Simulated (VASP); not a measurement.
**ZnSe (Stilleite): single point with PBE+D3(BJ)**

**The experiment to reproduce.**

“Alloy Disordering Effects on the Thermal Conductivity and Energy Gap Temperature Dependence of Cd1−xZnxSe Ternary Crystals Grown by the Bridgman Method”, 2023, pmc:10253836 reports, for a bulk crystal of ZnSe at 300 K: band gap 2.695 ± 0.003 eV (an exciton energy, a little under the gap).

ZnSe (Stilleite):

```
Se Zn
1.0
     0.00000    2.82776    2.82776
     2.82776    0.00000    2.82776
     2.82776    2.82776    0.00000
Se Zn
1 1
Direct
  0.75000 0.75000 0.75000
  0.00000 0.00000 0.00000
```

| Item | Value |
| --- | --- |
| Program | VASP 6.6.1 |
| Task | single point |
| Functional | PBE |
| Dispersion | D3(BJ) |
| Potentials or basis | VASP PAW PBE potentials, release 64 (Se, Zn) |
| Cutoff | 520 eV |
| k mesh | 8 × 8 × 8 |
| Occupations | fermi-dirac, width 0.05 eV |
| Spin | no spin polarisation |

The pressure is 0.2 GPa. The band gap on the k mesh is 1.32 eV, direct and the dispersion energy per atom is -0.325 eV.

Levels at points of the mesh, in eV from the valence-band top:
| k point | band 5 | band 6 | band 7 | band 8 | band 9 | band 10 | band 11 | band 12 | band 13 | band 14 |
| --- | --- | --- | --- | --- | --- | --- | --- | --- | --- | --- |
| (0.00, 0.00, 0.00) | -6.19 | -6.19 | 0.00 | 0.00 | 0.00 | 1.32 | 5.80 | 5.80 | 5.80 | 9.95 |
| (0.50, 0.00, 0.00) | -6.18 | -6.03 | -5.27 | -0.88 | -0.88 | 2.55 | 6.38 | 6.38 | 8.60 | 11.00 |
| (0.50, 0.50, 0.00) | -6.14 | -6.01 | -4.78 | -2.21 | -2.21 | 2.97 | 3.46 | 10.79 | 11.29 | 11.29 |

It took 28 s on 1 thread of Intel(R) Xeon(R) Platinum 8259CL CPU @ 2.50GHz (Skylake/Cascade Lake), with other jobs on the host, peak memory 0.18 GiB.

Measured gap of ZnSe: 2.695 eV (an exciton energy, a little under the gap; 300 K; “Alloy Disordering Effects on the Thermal Conductivity and Energy Gap Temperature Dependence of Cd1−xZnxSe Ternary Crystals Grown by the Bridgman Method”, 2023, pmc:10253836). This calculation gives 1.32 eV (-1.38 eV). So large a miss can be the level of theory's own, or it may mean another phase, state or a wrong row. Spin-orbit coupling on Se is left out. The value is that of PBE+D3(BJ), without temperature or zero-point motion. Semilocal functionals fall short of measured gaps as a rule.
